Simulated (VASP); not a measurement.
# MgTe (Fm-3m): band edges, masses and strain, part 6 of 8

Aim: the gap of MgTe, the masses at its band edges and their response to strain. The start is a computed cell from the Materials Project.

VASP 6.6.1, plane waves and PAW; the level of theory is named at each step.

So far, least gap on mesh and path (eV): step 3 (bands on a dense mesh, LDA) 0.338; step 5 (bands with spin-orbit coupling, LDA, spin-orbit coupling) 0.0533; step 8 (bands on the mesh of the strain series, LDA) 0.337.

## 10. Bands of the strained cell, strain hydrostatic -0.5 %

Level of this step: LDA; plane waves and PAW (Mg, Te) (VASP).

The gap is read at the strained, relaxed geometry.

INCAR reads:

```
SYSTEM = MgTe
PREC = Accurate
ENCUT = 400
EDIFF = 1E-06
NELM = 100
ISMEAR = 0
SIGMA = 0.02
LREAL = .FALSE.
ALGO = Normal
GGA = CA
NBANDS = 16
LORBIT = 11
LWAVE = .FALSE.
LCHARG = .FALSE.
KPAR = 4
ISIF = 2
```

POSCAR reads:

```
MgTe
1.0
    0.0000000000      2.9575330250      2.9575330250
    2.9575330250      0.0000000000      2.9575330250
    2.9575330250      2.9575330250      0.0000000000
Mg Te
1 1
Direct
    0.0000000000      0.0000000000      0.0000000000
    0.5000000000      0.5000000000      0.5000000000
```

KPOINTS reads:

```
Automatic mesh
0
Gamma
8 8 8
0 0 0
```

KPOINTS_OPT reads:

```
Line mode
16
Line-mode
Reciprocal
  0.00000000   0.00000000   0.00000000 GAMMA
  0.50000000   0.00000000   0.50000000 X

  0.50000000   0.00000000   0.50000000 X
  0.50000000   0.25000000   0.75000000 W

  0.50000000   0.25000000   0.75000000 W
  0.37500000   0.37500000   0.75000000 K

  0.37500000   0.37500000   0.75000000 K
  0.00000000   0.00000000   0.00000000 GAMMA

  0.00000000   0.00000000   0.00000000 GAMMA
  0.50000000   0.50000000   0.50000000 L

  0.50000000   0.50000000   0.50000000 L
  0.62500000   0.25000000   0.62500000 U

  0.62500000   0.25000000   0.62500000 U
  0.50000000   0.25000000   0.75000000 W

  0.50000000   0.25000000   0.75000000 W
  0.50000000   0.50000000   0.50000000 L

  0.50000000   0.50000000   0.50000000 L
  0.37500000   0.37500000   0.75000000 K

  0.62500000   0.25000000   0.62500000 U
  0.50000000   0.00000000   0.50000000 X
```

The projector-augmented-wave data sets are Mg and Te (LDA family, release 64).

Started as:

```sh
$ mpirun -np 4 vasp_std
```

The program printed:

```text
[... set-up lines as in an earlier step ...]
 entering main loop
       N       E                     dE             d eps       ncg     rms          rms(c)
DAV:   1     0.163226736043E+02    0.16323E+02   -0.25616E+03   928   0.312E+02
DAV:   2    -0.656635049051E+01   -0.22889E+02   -0.21934E+02  1272   0.610E+01
DAV:   3    -0.754759347526E+01   -0.98124E+00   -0.98012E+00  1160   0.129E+01
DAV:   4    -0.755752545893E+01   -0.99320E-02   -0.99313E-02  1200   0.154E+00
DAV:   5    -0.755770359166E+01   -0.17813E-03   -0.17813E-03  1184   0.193E-01    0.335E+00
DAV:   6    -0.736718551761E+01    0.19052E+00   -0.21896E-01  1096   0.125E+00    0.220E+00
DAV:   7    -0.732230621622E+01    0.44879E-01   -0.14248E-01  1144   0.104E+00    0.818E-01
DAV:   8    -0.732013660549E+01    0.21696E-02   -0.88500E-03   984   0.350E-01    0.202E-01
DAV:   9    -0.732013599619E+01    0.60930E-06   -0.64038E-04  1192   0.895E-02    0.607E-02
DAV:  10    -0.732010127840E+01    0.34718E-04   -0.10765E-04  1144   0.323E-02    0.138E-02
DAV:  11    -0.732010159510E+01   -0.31670E-06   -0.10310E-05  1232   0.112E-02    0.170E-02
DAV:  12    -0.732010141430E+01    0.18079E-06   -0.20820E-07   704   0.195E-03
   1 F= -.73201014E+01 E0= -.73201014E+01  d E =-.115615E-13
 Start KPOINTS_OPT (optional k-point list driver)
k-point batch [1-29\160]
       N       E                     dE             ncg
DAV:   1     0.742897424145E+03   -0.46214E+04      928
DAV:   2     0.115560360211E+03   -0.62734E+03     1248
DAV:   3     0.886556326616E+02   -0.26905E+02     1200
DAV:   4     0.883785287284E+02   -0.27710E+00     1168
DAV:   5     0.883733621744E+02   -0.51666E-02     1248
DAV:   6     0.883732373371E+02   -0.12484E-03     1216
DAV:   7     0.883732338591E+02   -0.34780E-05     1152
DAV:   8     0.883732337538E+02   -0.10535E-06      976
[...]
k-point batch [146-160\160]
       N       E                     dE             ncg
DAV:   1     0.367445542722E+04   -0.33927E+04      488
DAV:   2     0.335655754200E+04   -0.31790E+03      608
DAV:   3     0.334459949594E+04   -0.11958E+02      688
DAV:   4     0.334445079194E+04   -0.14870E+00      544
DAV:   5     0.334444752407E+04   -0.32679E-02      680
DAV:   6     0.334444742964E+04   -0.94437E-04      584
DAV:   7     0.334444742654E+04   -0.31027E-05      704
DAV:   8     0.334444742645E+04   -0.83061E-07      432
```

Elapsed: 17 s, on 4 MPI ranks of Intel Xeon Platinum 8259CL at 2.50GHz (Skylake/Cascade Lake), shared host; peak memory 0.61 GiB; 58 s of CPU time.

Parts of OUTCAR (step 10):

```text
   NELECT =       8.0000    total number of electrons

 E-fermi :   4.6602

 k-point     3 :       0.2500    0.0000    0.0000
  band No.  band energies     occupation
      1      -6.4838      2.00000
      2       1.5469      2.00000
      3       4.2758      2.00000
      4       4.2758      2.00000
      5       7.9566      0.00000
      6       9.8979      0.00000
      7       9.8979      0.00000
      8      11.0261      0.00000
      9      11.9887      0.00000
    ...

  Total       -0.6041363     -0.6041363     -0.6041363     -0.0000000      0.0000000      0.0000000
  in kB      -18.7079721    -18.7079721    -18.7079721     -0.0000000      0.0000000      0.0000000
  external PRESSURE =     -18.7079721 kB  Pullay stress =       0.0000000 kB

 POSITION                                       TOTAL-FORCE (eV/Angst)
 -----------------------------------------------------------------------------------
      0.00000      0.00000      0.00000        -0.000000     -0.000000     -0.000000
      2.95753      2.95753      2.95753         0.000000      0.000000      0.000000
 -----------------------------------------------------------------------------------
    total drift:                                0.000000      0.000000      0.000000

  FREE ENERGIE OF THE ION-ELECTRON SYSTEM (eV)
  ---------------------------------------------------
  free  energy   TOTEN  =        -7.3201014143 eV

  energy  without entropy=       -7.3201014143  energy(sigma->0) =       -7.32010141

[... 11 parts as in an earlier step ...]

[... 6 further parts left out ...]
```

Numbers from this step:

| Item | Value |
| --- | --- |
| SCF cycles | 12 |
| bands | 16 |
| Fermi energy | 4.660 eV |
| pressure | -1.871 GPa |
| least gap on mesh and path | 0.3457 eV |
| least direct gap on mesh and path | 2.129 eV |
| valence top at k | 0.075, 0.075, 0.15 |

The electronic bands at the labelled points (eV, zero at the valence-band top; v1 is the highest filled band, c1 the lowest empty one):

| point | v3 | v2 | v1 | c1 | c2 | c3 | c4 |
| --- | --- | --- | --- | --- | --- | --- | --- |
| Γ | -0.01 | -0.01 | -0.01 | 2.12 | 5.97 | 5.97 | 5.97 |
| 0.47 of the way | -2.47 | -1.02 | -1.02 | 2.81 | 4.11 | 6.18 | 7.79 |
| X | -4.18 | -1.86 | -1.86 | 0.35 | 3.02 | 10.02 | 10.02 |
| 0.47 of the way | -3.98 | -2.40 | -2.35 | 1.44 | 3.93 | 7.54 | 9.40 |
| W | -3.31 | -3.31 | -2.82 | 3.22 | 5.22 | 6.38 | 6.38 |
| 0.53 of the way | -3.63 | -3.38 | -2.05 | 2.35 | 5.34 | 6.17 | 7.90 |
| K | -3.73 | -3.47 | -1.49 | 1.66 | 5.18 | 7.08 | 8.43 |
| 0.53 of the way | -3.06 | -1.47 | -0.16 | 4.36 | 4.86 | 5.12 | 5.75 |
| Γ | -0.01 | -0.01 | -0.01 | 2.12 | 5.97 | 5.97 | 5.97 |
| 0.53 of the way | -3.24 | -0.32 | -0.32 | 3.37 | 5.21 | 5.21 | 6.49 |
| L | -4.95 | -0.53 | -0.53 | 3.12 | 4.39 | 4.39 | 6.00 |
| 0.47 of the way | -4.63 | -1.89 | -0.90 | 2.89 | 4.90 | 5.26 | 8.17 |
| U | -3.73 | -3.47 | -1.49 | 1.66 | 5.18 | 7.08 | 8.43 |
| 0.53 of the way | -3.61 | -3.36 | -2.18 | 2.51 | 5.39 | 6.03 | 7.70 |
| W | -3.31 | -3.31 | -2.82 | 3.22 | 5.22 | 6.38 | 6.38 |
| 0.47 of the way | -4.40 | -2.35 | -1.39 | 3.18 | 4.35 | 6.53 | 7.68 |
| L | -4.95 | -0.53 | -0.53 | 3.12 | 4.39 | 4.39 | 6.00 |
| 0.47 of the way | -4.63 | -1.89 | -0.90 | 2.89 | 4.90 | 5.26 | 8.17 |
| K | -3.73 | -3.47 | -1.49 | 1.66 | 5.18 | 7.08 | 8.43 |
| jump to U | -3.73 | -3.47 | -1.49 | 1.66 | 5.18 | 7.08 | 8.43 |
| 0.47 of the way | -4.05 | -2.60 | -1.75 | 0.96 | 3.68 | 8.43 | 9.41 |
| X | -4.18 | -1.86 | -1.86 | 0.35 | 3.02 | 10.02 | 10.02 |

Of the projections kept (Mg, Te), the largest for each band there; the rest of the weight can lie on other orbitals:

| point | v3 | v2 | v1 | c1 | c2 | c3 | c4 |
| --- | --- | --- | --- | --- | --- | --- | --- |
| Γ | Te 0.95 | Te 0.95 | Te 0.95 | Te 0.60 | Te 0.74 | Te 0.74 | Te 0.74 |
| X | Te 0.89 | Te 0.91 | Te 0.91 | Mg 0.75 | Te 0.74 | Te 0.57 | Te 0.57 |
| W | Te 0.89 | Te 0.89 | Te 0.72 | Te 0.62 | Mg 0.56 | Te 0.88 | Te 0.88 |
| K | Te 0.89 | Te 0.77 | Te 0.93 | Mg 0.61 | Te 0.81 | Te 0.59 | Te 0.51 |
| Γ | Te 0.95 | Te 0.95 | Te 0.95 | Te 0.60 | Te 0.74 | Te 0.74 | Te 0.74 |
| L | Te 0.74 | Te 0.97 | Te 0.97 | Te 0.73 | Mg 0.57 | Mg 0.57 | Mg 0.74 |

The electronic bands as a text plot (rows in eV, shown from -5.0 to 6.3 only):

```
    6.1 |++           ++ +++ +  ++++++  +++  +  +    +  +   +
    5.6 |  ++        +     ++ +++  +++       ++  +         + +
    5.2 | ++          +++   +++       +     +  +++++  +    +
    4.7 |           +                  ++  ++       +  + ++   +
    4.2 |   +                ++          +++         +  +++
    3.8 |  + ++    +           +                      ++       +
    3.3 | + +  ++ +   +     +   +   ++++++++      +++++ +++     +
    2.8 |        +   +     +                +    +         +
    2.3 |+   +      +  +  +      +++         +  +           +
    1.9 |     +         ++                    ++             +
    1.4 |          +                                          +
    0.9 |      +                                               +
    0.5 |       +++                                             +
    0.0 |*                    ********
   -0.5 | **                **  *  *  ******           ***
   -1.0 | * *             **  ***          ***        ** ***
   -1.4 |  * ***        **          *         **     **   * ***
   -1.9 |   *   ***          *              *   *   **         **
   -2.4 |          *   *    *  *     *           * *       *   *
   -2.8 |    *      ***    *  *              *    * *       *
   -3.3 |     *      ******  *        *       ******         **
   -3.8 |      *    *  ******                 ***  *         **
   -4.2 |       ****                   *     *      *       *  **
   -4.7 |                               *****        *******
         Γ       X    W  K        Γ      L     U  W     L   K|U X
```

The path shows an indirect gap of 0.35 eV (valence top between K and Γ, conduction bottom at X). The least direct gap is 2.13 eV.

## 11. Strained cell, atoms relaxed, strain hydrostatic 0.5 %

Changes to INCAR since step 10:

```diff
@@ -10,3 +10,3 @@
 GGA = CA
-NBANDS = 16
+NBANDS = 10
 LORBIT = 11
@@ -15,2 +15,5 @@
 KPAR = 4
+IBRION = 2
+NSW = 30
 ISIF = 2
+EDIFFG = -0.003
```

POSCAR reads:

```
MgTe
1.0
    0.0000000000      2.9872569750      2.9872569750
    2.9872569750      0.0000000000      2.9872569750
    2.9872569750      2.9872569750      0.0000000000
Mg Te
1 1
Direct
    0.0000000000      0.0000000000      0.0000000000
    0.5000000000      0.5000000000      0.5000000000
```

KPOINTS is that of step 10.

Started as:

```sh
$ mpirun -np 4 vasp_std
```

The program printed:

```text
[... set-up lines as in an earlier step ...]
 entering main loop
       N       E                     dE             d eps       ncg     rms          rms(c)
DAV:   1     0.155486051920E+02    0.15549E+02   -0.27560E+03   580   0.495E+02
DAV:   2    -0.647250320168E+01   -0.22021E+02   -0.21236E+02   758   0.744E+01
DAV:   3    -0.753298268335E+01   -0.10605E+01   -0.10591E+01   698   0.183E+01
DAV:   4    -0.754464339194E+01   -0.11661E-01   -0.11660E-01   712   0.240E+00
[...]
DAV:  10    -0.729519864785E+01    0.59677E-05   -0.28413E-05   650   0.265E-02    0.300E-02
DAV:  11    -0.729519759619E+01    0.10517E-05   -0.63748E-06   654   0.116E-02    0.151E-02
DAV:  12    -0.729519748323E+01    0.11296E-06   -0.24884E-07   358   0.283E-03
   1 F= -.72951975E+01 E0= -.72951975E+01  d E =-.729520E+01
[...]
reached required accuracy - stopping structural energy minimisation
```

Elapsed: 3.6 s, on 4 MPI ranks; peak memory 0.54 GiB; 11 s of CPU time.

From OUTCAR (step 11):

```text
  Total       -1.0523033     -1.0523033     -1.0523033     -0.0000000     -0.0000000     -0.0000000
  in kB      -31.6230515    -31.6230515    -31.6230515     -0.0000000     -0.0000000     -0.0000000
  external PRESSURE =     -31.6230515 kB  Pullay stress =       0.0000000 kB

 POSITION                                       TOTAL-FORCE (eV/Angst)
 -----------------------------------------------------------------------------------
      0.00000      0.00000      0.00000        -0.000000     -0.000000     -0.000000
      2.98726      2.98726      2.98726         0.000000      0.000000      0.000000
 -----------------------------------------------------------------------------------
    total drift:                                0.000000      0.000000      0.000000

  FREE ENERGIE OF THE ION-ELECTRON SYSTEM (eV)
  ---------------------------------------------------
  free  energy   TOTEN  =        -7.2951974832 eV

  energy  without entropy=       -7.2951974832  energy(sigma->0) =       -7.29519748

[... 2 parts as in an earlier step ...]

[... 2 further parts left out ...]
[key lines of the parts left out:]
E-fermi :   4.3501
```

The forces vanish from the start, and no atom moves.

## 12. Bands of the strained cell, strain hydrostatic 0.5 %

Changes to INCAR since step 11:

```diff
@@ -10,3 +10,3 @@
 GGA = CA
-NBANDS = 10
+NBANDS = 16
 LORBIT = 11
@@ -15,5 +15,2 @@
 KPAR = 4
-IBRION = 2
-NSW = 30
 ISIF = 2
-EDIFFG = -0.003
```

POSCAR is that of step 11.

KPOINTS is that of step 11.

KPOINTS_OPT is that of step 10.

Started as:

```sh
$ mpirun -np 4 vasp_std
```

The program printed:

```text
[... set-up lines as in an earlier step ...]
 entering main loop
       N       E                     dE             d eps       ncg     rms          rms(c)
DAV:   1     0.165180412911E+02    0.16518E+02   -0.25811E+03   936   0.312E+02
DAV:   2    -0.648112141847E+01   -0.22999E+02   -0.22003E+02  1248   0.625E+01
DAV:   3    -0.753335706275E+01   -0.10522E+01   -0.10510E+01  1200   0.133E+01
DAV:   4    -0.754463627775E+01   -0.11279E-01   -0.11279E-01  1144   0.162E+00
[...]
DAV:  10    -0.729519729709E+01    0.38681E-04   -0.12604E-04  1136   0.342E-02    0.122E-02
DAV:  11    -0.729519774803E+01   -0.45094E-06   -0.10660E-05  1240   0.117E-02    0.160E-02
DAV:  12    -0.729519758391E+01    0.16411E-06   -0.18999E-07   672   0.191E-03
   1 F= -.72951976E+01 E0= -.72951976E+01  d E =-.202853E-15
 Start KPOINTS_OPT (optional k-point list driver)
k-point batch [1-29\160]
       N       E                     dE             ncg
DAV:   1     0.705386525879E+03   -0.46797E+04      936
DAV:   2     0.691148989235E+02   -0.63627E+03     1232
DAV:   3     0.394638120069E+02   -0.29651E+02     1192
DAV:   4     0.391608598165E+02   -0.30295E+00     1208
DAV:   5     0.391558546559E+02   -0.50052E-02     1192
DAV:   6     0.391557318759E+02   -0.12278E-03     1248
DAV:   7     0.391557283963E+02   -0.34796E-05     1144
DAV:   8     0.391557282846E+02   -0.11172E-06     1040
[...]
k-point batch [146-160\160]
       N       E                     dE             ncg
DAV:   1     0.350288283375E+04   -0.34560E+04      496
DAV:   2     0.320477948588E+04   -0.29810E+03      616
DAV:   3     0.319426497147E+04   -0.10515E+02      688
DAV:   4     0.319412548269E+04   -0.13949E+00      552
DAV:   5     0.319412242507E+04   -0.30576E-02      688
DAV:   6     0.319412232978E+04   -0.95294E-04      584
DAV:   7     0.319412232656E+04   -0.32188E-05      688
DAV:   8     0.319412232647E+04   -0.90114E-07      456
```

It took 19 s on 4 MPI ranks; peak memory 0.6 GiB; 66 s of CPU time.

From OUTCAR (step 12):

```text
  Total       -1.0502111     -1.0502111     -1.0502111     -0.0000000     -0.0000000     -0.0000000
  in kB      -31.5601777    -31.5601777    -31.5601777     -0.0000000     -0.0000000     -0.0000000
  external PRESSURE =     -31.5601777 kB  Pullay stress =       0.0000000 kB

 POSITION                                       TOTAL-FORCE (eV/Angst)
 -----------------------------------------------------------------------------------
      0.00000      0.00000      0.00000         0.000000     -0.000000      0.000000
      2.98726      2.98726      2.98726        -0.000000      0.000000     -0.000000
 -----------------------------------------------------------------------------------
    total drift:                                0.000000      0.000000      0.000000

  FREE ENERGIE OF THE ION-ELECTRON SYSTEM (eV)
  ---------------------------------------------------
  free  energy   TOTEN  =        -7.2951975839 eV

  energy  without entropy=       -7.2951975839  energy(sigma->0) =       -7.29519758

[... 2 parts as in an earlier step ...]

[... 1 further part left out ...]
[key lines of the parts left out:]
E-fermi :   4.3707
```

Electronic bands along the path, in eV, zero at the valence-band top; v1 is the highest filled band, c1 the lowest empty one:

| point | v3 | v2 | v1 | c1 | c2 | c3 | c4 |
| --- | --- | --- | --- | --- | --- | --- | --- |
| Γ | -0.01 | -0.01 | -0.01 | 1.93 | 6.00 | 6.00 | 6.00 |
| 0.47 of the way | -2.42 | -0.97 | -0.97 | 2.75 | 4.18 | 6.00 | 7.69 |
| X | -4.02 | -1.79 | -1.79 | 0.33 | 3.11 | 9.80 | 9.80 |
| 0.47 of the way | -3.83 | -2.31 | -2.25 | 1.40 | 3.99 | 7.42 | 9.26 |
| W | -3.17 | -3.17 | -2.73 | 3.13 | 5.16 | 6.36 | 6.36 |
| 0.53 of the way | -3.49 | -3.26 | -1.97 | 2.31 | 5.33 | 6.09 | 7.82 |
| K | -3.58 | -3.35 | -1.42 | 1.64 | 5.17 | 6.98 | 8.26 |
| 0.53 of the way | -2.98 | -1.40 | -0.15 | 4.29 | 4.73 | 5.08 | 5.73 |
| Γ | -0.01 | -0.01 | -0.01 | 1.93 | 6.00 | 6.00 | 6.00 |
| 0.47 of the way | -2.73 | -0.25 | -0.25 | 3.30 | 5.42 | 5.42 | 6.22 |
| L | -4.79 | -0.50 | -0.50 | 3.09 | 4.38 | 4.38 | 5.88 |
| 0.47 of the way | -4.48 | -1.81 | -0.85 | 2.88 | 4.82 | 5.22 | 7.99 |
| U | -3.58 | -3.35 | -1.42 | 1.64 | 5.17 | 6.98 | 8.26 |
| 0.47 of the way | -3.49 | -3.26 | -1.97 | 2.31 | 5.33 | 6.09 | 7.82 |
| W | -3.17 | -3.17 | -2.73 | 3.13 | 5.16 | 6.36 | 6.36 |
| 0.47 of the way | -4.25 | -2.25 | -1.32 | 3.13 | 4.32 | 6.44 | 7.59 |
| L | -4.79 | -0.50 | -0.50 | 3.09 | 4.38 | 4.38 | 5.88 |
| 0.47 of the way | -4.48 | -1.81 | -0.85 | 2.88 | 4.82 | 5.22 | 7.99 |
| K | -3.58 | -3.35 | -1.42 | 1.64 | 5.17 | 6.98 | 8.26 |
| jump to U | -3.58 | -3.35 | -1.42 | 1.64 | 5.17 | 6.98 | 8.26 |
| 0.47 of the way | -3.89 | -2.50 | -1.68 | 0.94 | 3.75 | 8.30 | 9.20 |
| X | -4.02 | -1.79 | -1.79 | 0.33 | 3.11 | 9.80 | 9.80 |

Of the projections kept (Mg, Te), the largest for each band there; the rest of the weight can lie on other orbitals:

| point | v3 | v2 | v1 | c1 | c2 | c3 | c4 |
| --- | --- | --- | --- | --- | --- | --- | --- |
| Γ | Te 0.96 | Te 0.96 | Te 0.96 | Te 0.60 | Te 0.74 | Te 0.74 | Te 0.74 |
| X | Te 0.89 | Te 0.92 | Te 0.92 | Mg 0.75 | Te 0.74 | Te 0.57 | Te 0.57 |
| W | Te 0.90 | Te 0.90 | Te 0.72 | Te 0.62 | Mg 0.57 | Te 0.88 | Te 0.88 |
| K | Te 0.89 | Te 0.77 | Te 0.93 | Mg 0.61 | Te 0.82 | Te 0.59 | Te 0.51 |
| Γ | Te 0.96 | Te 0.96 | Te 0.96 | Te 0.60 | Te 0.74 | Te 0.74 | Te 0.74 |
| L | Te 0.74 | Te 0.97 | Te 0.97 | Te 0.73 | Mg 0.58 | Mg 0.58 | Mg 0.72 |

The electronic bands as a text plot (rows in eV, shown from -4.8 to 6.3 only):

```
    6.1 |++         + ++  ++ +  +++++++++++  +  +    +  +   +
    5.6 |  ++        +   +  + +++   ++       ++  +         +++
    5.2 | ++          +++  ++++       +     +  ++++   +    +
    4.7 |           +        +         ++  ++      ++  + ++   +
    4.2 |   +                ++          ++          +  + +
    3.8 |    ++    +           +           +          ++ +     +
    3.3 |  ++  ++++         +        +++++++      ++ ++++++     +
    2.9 | +          ++    +    +   +       +    +  +      +
    2.4 |    +      +  +  +        +         +  +
    1.9 |+    +         ++       ++           +             ++
    1.5 |                                      +              +
    1.0 |      +   +                                           +
    0.5 |       +++                                             +
    0.1 |*                    *******
   -0.4 | **                **  ** * ******            ***
   -0.9 | * *              *  **           **         ** ***
   -1.3 |  * **         ***     *   *        ***     **   * ***
   -1.8 |      ****          *              *   *   **         **
   -2.2 |   *      *   *    *  *     *           * *       *   *
   -2.7 |    *      ***    *  *              *    * *       *
   -3.2 |     *      ******  *        *       ******         **
   -3.6 |      *    *  **** *                 ***  *         **
   -4.1 |       ****       *           *     *      *       *  **
   -4.6 |                               *****        *******
         Γ       X    W  K        Γ      L     U  W     L   K|U X
```

The path shows an indirect gap of 0.33 eV (valence top between K and Γ, conduction bottom at X). The least direct gap is 1.94 eV.

(Continued in part 7 of 8.)

[Lines on the potential files, build, host, timing and source positions are cut from VASP's logs without a mark.]

[Logs are printed without paths, hosts, clocks, repeated set-up lines and the standing remarks that a program may print on its own settings, such as how far it seeks lower states.]

[Hosts, paths, dates, database ids (printed as entryN), source tags and the programs' standing remarks are cut or masked in the printed files.]

[In band tables of VASP the shares of atoms and orbitals are scaled to a sum of 1 inside the atoms' spheres.]

[Gaps and slopes under strain along one axis are those of the sampled path and mesh points; where strain splits equal valleys, another of them can be the edge.]
